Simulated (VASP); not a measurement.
# Mo in VASP: a series of runs

The runs below take Mo through relaxation of the atoms, with PBE.

Everything below comes from runs of VASP 6.6.1. Logs are shortened: lines on timing, memory, paths and dates and some standing lists are left out, and cuts for length are marked.

**1. The cell of the first run**

The cell holds a slab with vacuum, 5 atoms: a = 2.721 Å, b = 2.721 Å, c = 23.887 Å, α = 90.00°, β = 90.00°, γ = 109.47°.

**2. Relaxation of the atoms, PBE**

INCAR

```
SYSTEM = Mo
  PREC = Accurate
  ENCUT = 520
  EDIFF = 1E-6
  ISMEAR = -1
  SIGMA = 0.05
  LREAL = .False.
  LASPH = .True.
  NELM = 80
  ALGO = Normal
  ISIF = 2
  LWAVE = .False.
  LCHARG = .False.
  LDIPOL = .True.
  IDIPOL = 3
  DIPOL = 0.5 0.5 0.500
  GGA = PE
  IBRION = 2
  NSW = 60
  EDIFFG = -0.02
  KPAR = 4
```

KPOINTS

```
Automatic mesh
0
Gamma
  10 10 1
  0 0 0
```

POSCAR

```
Mo
1.0
    2.7210518187      0.0000000000      0.0000000000
   -0.9070172729      2.5654322573      0.0000000000
    0.0000000000      0.0000000000     23.8869180260
Mo
5
Selective dynamics
Direct
    0.5000000000      0.5000000000      0.3139793921  F F F
    0.0000000000      0.0000000000      0.4069896960  F F F
    0.5000000000      0.5000000000      0.5000000000  T T T
    0.0000000000      0.0000000000      0.5930103040  T T T
    0.5000000000      0.5000000000      0.6860206079  T T T
```

Potentials or basis: VASP PAW PBE potentials, release 64 (Mo_sv).

Run with:

```sh
cat potpaw_PBE.64/Mo_sv/POTCAR > POTCAR
mpirun -np 4 vasp_std > vasp.out
```

OUTCAR:

```text
SYSTEM = Mo
   PREC = Accurate
   ENCUT = 520
   EDIFF = 1E-6
   ISMEAR = -1
   LREAL = .False.
   LASPH = .True.
   NELM = 80
   ISIF = 2
   GGA = PE
   IBRION = 2
   NSW = 60
   EDIFFG = -0.02

 ion  position               nearest neighbor table
   1  0.500  0.500  0.314-   2 2.72   2 2.72   2 3.14   2 3.14
   2  0.000  0.000  0.407-   1 2.72   1 2.72   3 2.72   3 2.72   1 3.14   1 3.14   3 3.14   3 3.14

   3  0.500  0.500  0.500-   2 2.72   4 2.72   2 2.72   4 2.72   2 3.14   4 3.14   2 3.14   4 3.14

   4  0.000  0.000  0.593-   5 2.72   5 2.72   3 2.72   3 2.72   5 3.14   5 3.14   3 3.14   3 3.14

   5  0.500  0.500  0.686-   4 2.72   4 2.72   4 3.14   4 3.14

  LATTYP: Found a base centered orthorhombic cell.
 ALAT       =     3.1420000000
 B/A-ratio  =     1.4142135624
 C/A-ratio  =     7.6024564054

  Lattice vectors:

 A1 = (   2.7210518187,   0.0000000000,   0.0000000000)
 A2 = (  -0.9070172729,   2.5654322573,   0.0000000000)
 A3 = (   0.0000000000,   0.0000000000,  23.8869180260)

Analysis of symmetry for initial positions (statically):
=====================================================================
 Subroutine PRICEL returns:
 Original cell was already a primitive cell.

 Routine SETGRP: Setting up the symmetry group for a
 base centered orthorhombic supercell.

 Subroutine GETGRP returns: Found  8 space group operations
 (whereof  8 operations were pure point group operations)
 out of a pool of  8 trial point group operations.

The static configuration has the point symmetry D_2h.

Analysis of symmetry for dynamics (positions and initial velocities):
=====================================================================
 Subroutine PRICEL returns:
 Original cell was already a primitive cell.

 Routine SETGRP: Setting up the symmetry group for a
 base centered orthorhombic supercell.

 Subroutine GETGRP returns: Found  8 space group operations
 (whereof  8 operations were pure point group operations)
 out of a pool of  8 trial point group operations.

The dynamic configuration has the point symmetry D_2h.

Analysis of constrained symmetry for selective dynamics:
=====================================================================
 Subroutine PRICEL returns:
 Original cell was already a primitive cell.

 Routine SETGRP: Setting up the symmetry group for a
 base centered orthorhombic supercell.

 Subroutine GETGRP returns: Found  4 space group operations
 (whereof  4 operations were pure point group operations)
 out of a pool of  8 trial point group operations.

The constrained configuration has the point symmetry C_2v.

 Subroutine INISYM returns: Found  4 space group operations
 (whereof  4 operations are pure point group operations),
 and found     1 'primitive' translations

----------------------------------------------------------------------------------------

                                     Primitive cell

  volume of cell :     166.7468

  direct lattice vectors                    reciprocal lattice vectors
     2.721051819  0.000000000  0.000000000     0.367504945  0.129932619  0.000000000
    -0.907017273  2.565432257  0.000000000     0.000000000  0.389797858  0.000000000
     0.000000000  0.000000000 23.886918026     0.000000000  0.000000000  0.041863919

  length of vectors
     2.721051819  2.721051819 23.886918026     0.389797858  0.389797858  0.041863919

  position of ions in fractional coordinates (direct lattice)
     0.500000000  0.500000000  0.313979392
     0.000000000  0.000000000  0.406989696
     0.500000000  0.500000000  0.500000000
     0.000000000  0.000000000  0.593010304
     0.500000000  0.500000000  0.686020608

  ion indices of the primitive-cell ions
   primitive index   ion index
                 1           1
                 2           2
                 3           3
                 4           4
                 5           5

----------------------------------------------------------------------------------------

 KPOINTS: Automatic mesh

Automatic generation of k-mesh.
 Grid dimensions read from file:
 generate k-points for:   10   10    1

 Generating k-lattice:

  Cartesian coordinates                     Fractional coordinates (reciprocal lattice)
     0.036750495  0.012993262  0.000000000     0.100000000  0.000000000  0.000000000
     0.000000000  0.038979786  0.000000000     0.000000000  0.100000000  0.000000000
     0.000000000  0.000000000  0.041863919     0.000000000  0.000000000  1.000000000

  Length of vectors
     0.038979786  0.038979786  0.041863919

  Shift w.r.t. Gamma in fractional coordinates (k-lattice)
     0.000000000  0.000000000  0.000000000

 Subroutine IBZKPT returns following result:
 ===========================================

 Found     31 irreducible k-points:

 Following reciprocal coordinates:
            Coordinates               Weight
  0.000000  0.000000  0.000000      1.000000
  0.100000 -0.000000  0.000000      4.000000
  0.200000 -0.000000  0.000000      4.000000
  0.300000 -0.000000  0.000000      4.000000
  0.400000 -0.000000  0.000000      4.000000
  0.500000 -0.000000  0.000000      2.000000
[... 16 lines left out ...]
  0.300000  0.300000  0.000000      2.000000
  0.400000  0.300000  0.000000      4.000000
 [... further k-points ...]
   k-points           NKPTS =     31   k-points in BZ     NKDIM =     31   number of bands    NBANDS=     42
   number of dos      NEDOS =    301   number of ions     NIONS =      5
   total plane-waves  NPLWV =  72000
   dimension x,y,z NGX =    20 NGY =   20 NGZ =  180
   dimension x,y,z NGXF=    40 NGYF=   40 NGZF=  360
   ions per type =               5
   NGX,Y,Z   is equivalent  to a cutoff of  12.22, 12.22, 12.53 a.u.
   NGXF,Y,Z  is equivalent  to a cutoff of  24.44, 24.44, 25.05 a.u.
 SYSTEM =  Mo
   PREC   = accura    normal or accurate (medium, high low for compatibility)
   ISTART =      0    job   : 0-new  1-cont  2-samecut
   ICHARG =      2    charge: 1-file 2-atom 10-const
   ISPIN  =      1    spin polarized calculation?
   LNONCOLLINEAR =      F non collinear calculations
   LSORBIT =      F    spin-orbit coupling
   LASPH  =      T    aspherical Exc in radial PAW
   ENCUT  =  520.0 eV  38.22 Ry    6.18 a.u.   5.06  5.06 44.41*2*pi/ulx,y,z
   NELM   =     80;   NELMIN=  2; NELMDL= -5     # of ELM steps
   EDIFF  = 0.1E-05   stopping-criterion for ELM
   LREAL  =      F    real-space projection
   EDIFFG = -.2E-01   stopping-criterion for IOM
   NSW    =     60    number of steps for IOM
   IBRION =      2    ionic relax: 0-MD 1-quasi-New 2-CG
   NFREE  =      1    steps in history (QN), initial steepest desc. (CG)
   ISIF   =      2    stress and relaxation
   ISYM   =      2    0-nonsym 1-usesym 2-fastsym
   POTIM  = 0.5000    time-step for ionic-motion
   TEBEG  =    0.0;   TEEND  =   0.0 temperature during run
   PSTRESS=    0.0 pullay stress
   NELECT =      70.0000    total number of electrons
   NUPDOWN=      -1.0000    fix difference up-down
   EMIN   =  10.00;   EMAX   =-10.00  energy-range for DOS
   EFERMI =   0.00;   METHOD = LEGACY
   ISMEAR =    -1;   SIGMA  =   0.05  broadening in eV -4-tet -1-fermi 0-gaus
   EFERMI_NEDOS =   21; number of points for ismear=-14 and -15
   IALGO  =     38    algorithm
   IMIX   =      4    mixing-type and parameters
     AMIX     =   0.40;   BMIX     =  1.00
     AMIX_MAG =   1.60;   BMIX_MAG =  1.00
  volume/ion in A,a.u.               =      33.35       225.05
  Fermi-wavevector in a.u.,A,eV,Ry     =   1.225806  2.316437 20.444113  1.502600
  Thomas-Fermi vector in A             =   2.360830
   LORBIT       =      0    0 simple, 1 ext, 2 COOP (PROOUT), +10 PAW based schemes
   GGA     = PE    functional components
   LHFCALC =     F    Hartree Fock is set to
   AEXX    =    0.0000 exact exchange contribution
   IVDW    =     0    specifies the selected vdW correction
   LEPSILON=     F    determine dielectric tensor
   LRPA    =     F    only Hartree local field effects (RPA)
 conjugate gradient relaxation of ions
 non-spin polarized calculation
  energy-cutoff  :      520.00
  volume of cell :      166.75
 maximum number of plane-waves:      4558
   NGX = 11   NGY = 11   NGZ = 89

--------------------------------------- Ionic step        1  -------------------------------------------

 number of electron      69.9999991 magnetization

 Free energy of the ion-electron system (eV)
  ---------------------------------------------------
  ext. energy  EPLUGINS =         0.00000000
  ---------------------------------------------------
  free energy    TOTEN  =       -52.19340501 eV

  energy without entropy =      -52.15172360  energy(sigma->0) =      -52.17256431

------------------------ aborting loop because EDIFF is reached ----------------------------------------

  FORCE on cell =-STRESS in cart. coord.  units (eV):
  Direction    XX          YY          ZZ          XY          YZ          ZX
  --------------------------------------------------------------------------------------
  -------------------------------------------------------------------------------------
  Total       -2.1424290     -2.0532516     -0.7121233      0.1261159      0.0000000      0.0000000
  in kB      -20.5854106    -19.7285545     -6.8423979      1.2117775      0.0000000      0.0000000
  external PRESSURE =     -15.7187876 kB  Pullay stress =       0.0000000 kB
[... 98 lines left out ...]
  FREE ENERGIE OF THE ION-ELECTRON SYSTEM (eV)
  ---------------------------------------------------
  free  energy   TOTEN  =       -52.2129913847 eV

  energy  without entropy=      -52.1729401980  energy(sigma->0) =      -52.19296579

 vacuum level on the upper side and lower side of the slab       (xc-potential included)        -0.050         0.036

 dipolmoment           0.000000      0.000000      0.000541 electrons x Angstroem

[... ionic steps 4 to 11 ...]

--------------------------------------- Ionic step       12  -------------------------------------------

 number of electron      69.9999986 magnetization

------------------------ aborting loop because EDIFF is reached ----------------------------------------

  FORCE on cell =-STRESS in cart. coord.  units (eV):
  Direction    XX          YY          ZZ          XY          YZ          ZX
  --------------------------------------------------------------------------------------
  -------------------------------------------------------------------------------------
  Total       -1.8989719     -1.8830009     -1.0253328      0.0225865      0.0000000      0.0000000
  in kB      -18.2461667    -18.0927099     -9.8518534      0.2170207      0.0000000      0.0000000
  external PRESSURE =     -15.3969100 kB  Pullay stress =       0.0000000 kB
[... 63 lines left out ...]
  energy  without entropy=      -52.1771376696  energy(sigma->0) =      -52.19709051

--------------------------------------- Ionic step       14  -------------------------------------------

 number of electron      69.9999986 magnetization

 dipolmoment           0.000000      0.000000     -0.003675 electrons x Angstroem

 Free energy of the ion-electron system (eV)
  ---------------------------------------------------
  ext. energy  EPLUGINS =         0.00000000
  ---------------------------------------------------
  free energy    TOTEN  =       -52.21706875 eV

  energy without entropy =      -52.17719070  energy(sigma->0) =      -52.19712972

 E-fermi :   3.5779     XC(G=0):  -7.1546

 val. band max:        3.5574752539   @ k =  -0.3000   0.3000   0.0000
 cond. band min:       3.5891172355   @ k =  -0.2000   0.1000   0.0000
 fundamental gap:      0.0316419816
 Fermi energy:         3.5779406512

 k-point     1 :       0.0000    0.0000    0.0000
  band No.  band energies     occupation
      1     -57.7752      2.00000
      2     -57.7149      2.00000
      3     -57.6044      2.00000
      4     -57.4249      2.00000
      5     -57.4048      2.00000
      6     -32.3419      2.00000
[... 1069 lines left out ...]
     41       5.5097      0.00000
     42       5.9070      0.00000

 [... further k-points ...]

------------------------ aborting loop because EDIFF is reached ----------------------------------------

 vacuum level on the upper side and lower side of the slab       (xc-potential included)        -0.222        -0.105

  FORCE on cell =-STRESS in cart. coord.  units (eV):
  Direction    XX          YY          ZZ          XY          YZ          ZX
  --------------------------------------------------------------------------------------
  -------------------------------------------------------------------------------------
  Total       -1.8966928     -1.8812496     -1.0364473      0.0218399      0.0000000      0.0000000
  in kB      -18.2242679    -18.0758833     -9.9586468      0.2098475      0.0000000      0.0000000
  external PRESSURE =     -15.4195994 kB  Pullay stress =       0.0000000 kB

 VOLUME and BASIS-vectors are now :
 -----------------------------------------------------------------------------
  energy-cutoff  :      520.00
  volume of cell :      166.75
      direct lattice vectors                 reciprocal lattice vectors
     2.721051819  0.000000000  0.000000000     0.367504945  0.129932619  0.000000000
    -0.907017273  2.565432257  0.000000000     0.000000000  0.389797858  0.000000000
     0.000000000  0.000000000 23.886918026     0.000000000  0.000000000  0.041863919
[... 11 lines left out ...]
  FREE ENERGIE OF THE ION-ELECTRON SYSTEM (eV)
  ---------------------------------------------------
  free  energy   TOTEN  =       -52.2170687491 eV

  energy  without entropy=      -52.1771906965  energy(sigma->0) =      -52.19712972

 reached required accuracy - stopping structural energy minimisation

 vacuum level on the upper side and lower side of the slab         7.935         8.051
```

Run time: 10 min. Hardware: 4 MPI ranks of Intel Xeon Platinum 8375C at 2.90GHz (Ice Lake), shared host; peak memory 0.36 GiB.

Results:

| Property | Result |
| --- | --- |
| Free energy | -52.2171 eV |
| Energy gained by relaxing | 4.7 meV/atom |
| Ionic steps | 14 |
| Band gap on the k mesh | zero (bands 35 and 36 overlap by 2.16 eV) |

The path:
```
step  energy change (eV)  largest force on free atoms (eV/Å)  pressure (GPa)
   1              0.0000                              0.6515           -1.57
   2             -0.0182                              0.1860           -1.32
   3             -0.0196                              0.2474           -1.21
   4             -0.0218                              0.1012           -1.18
   5             -0.0222                              0.0711           -1.16
   6             -0.0222                              0.0694           -1.16
   7             -0.0225                              0.0542           -1.20
   8             -0.0231                              0.0679           -1.35
   9             -0.0229                              0.1290           -1.62
  10             -0.0232                              0.0942           -1.47
  11             -0.0234                              0.0696           -1.49
  12             -0.0236                              0.0258           -1.54
  13             -0.0236                              0.0269           -1.54
  14             -0.0237                              0.0168           -1.54
```

Final structure:
```
CELL_PARAMETERS angstrom
2.72105 0.00000 0.00000
-0.90702 2.56543 0.00000
0.00000 0.00000 23.88692
ATOMIC_POSITIONS crystal
Mo 0.50000 0.50000 0.31398
Mo 0.00000 0.00000 0.40699
Mo 0.50000 0.50000 0.50135
Mo 0.00000 0.00000 0.59605
Mo 0.50000 0.50000 0.68615
```

Caveat: the highest band is partly filled, so the run has too few bands.

(Part 1 of 2 ends here.)

The gap in the log of VASP goes by the Fermi energy; the results here count the filled bands.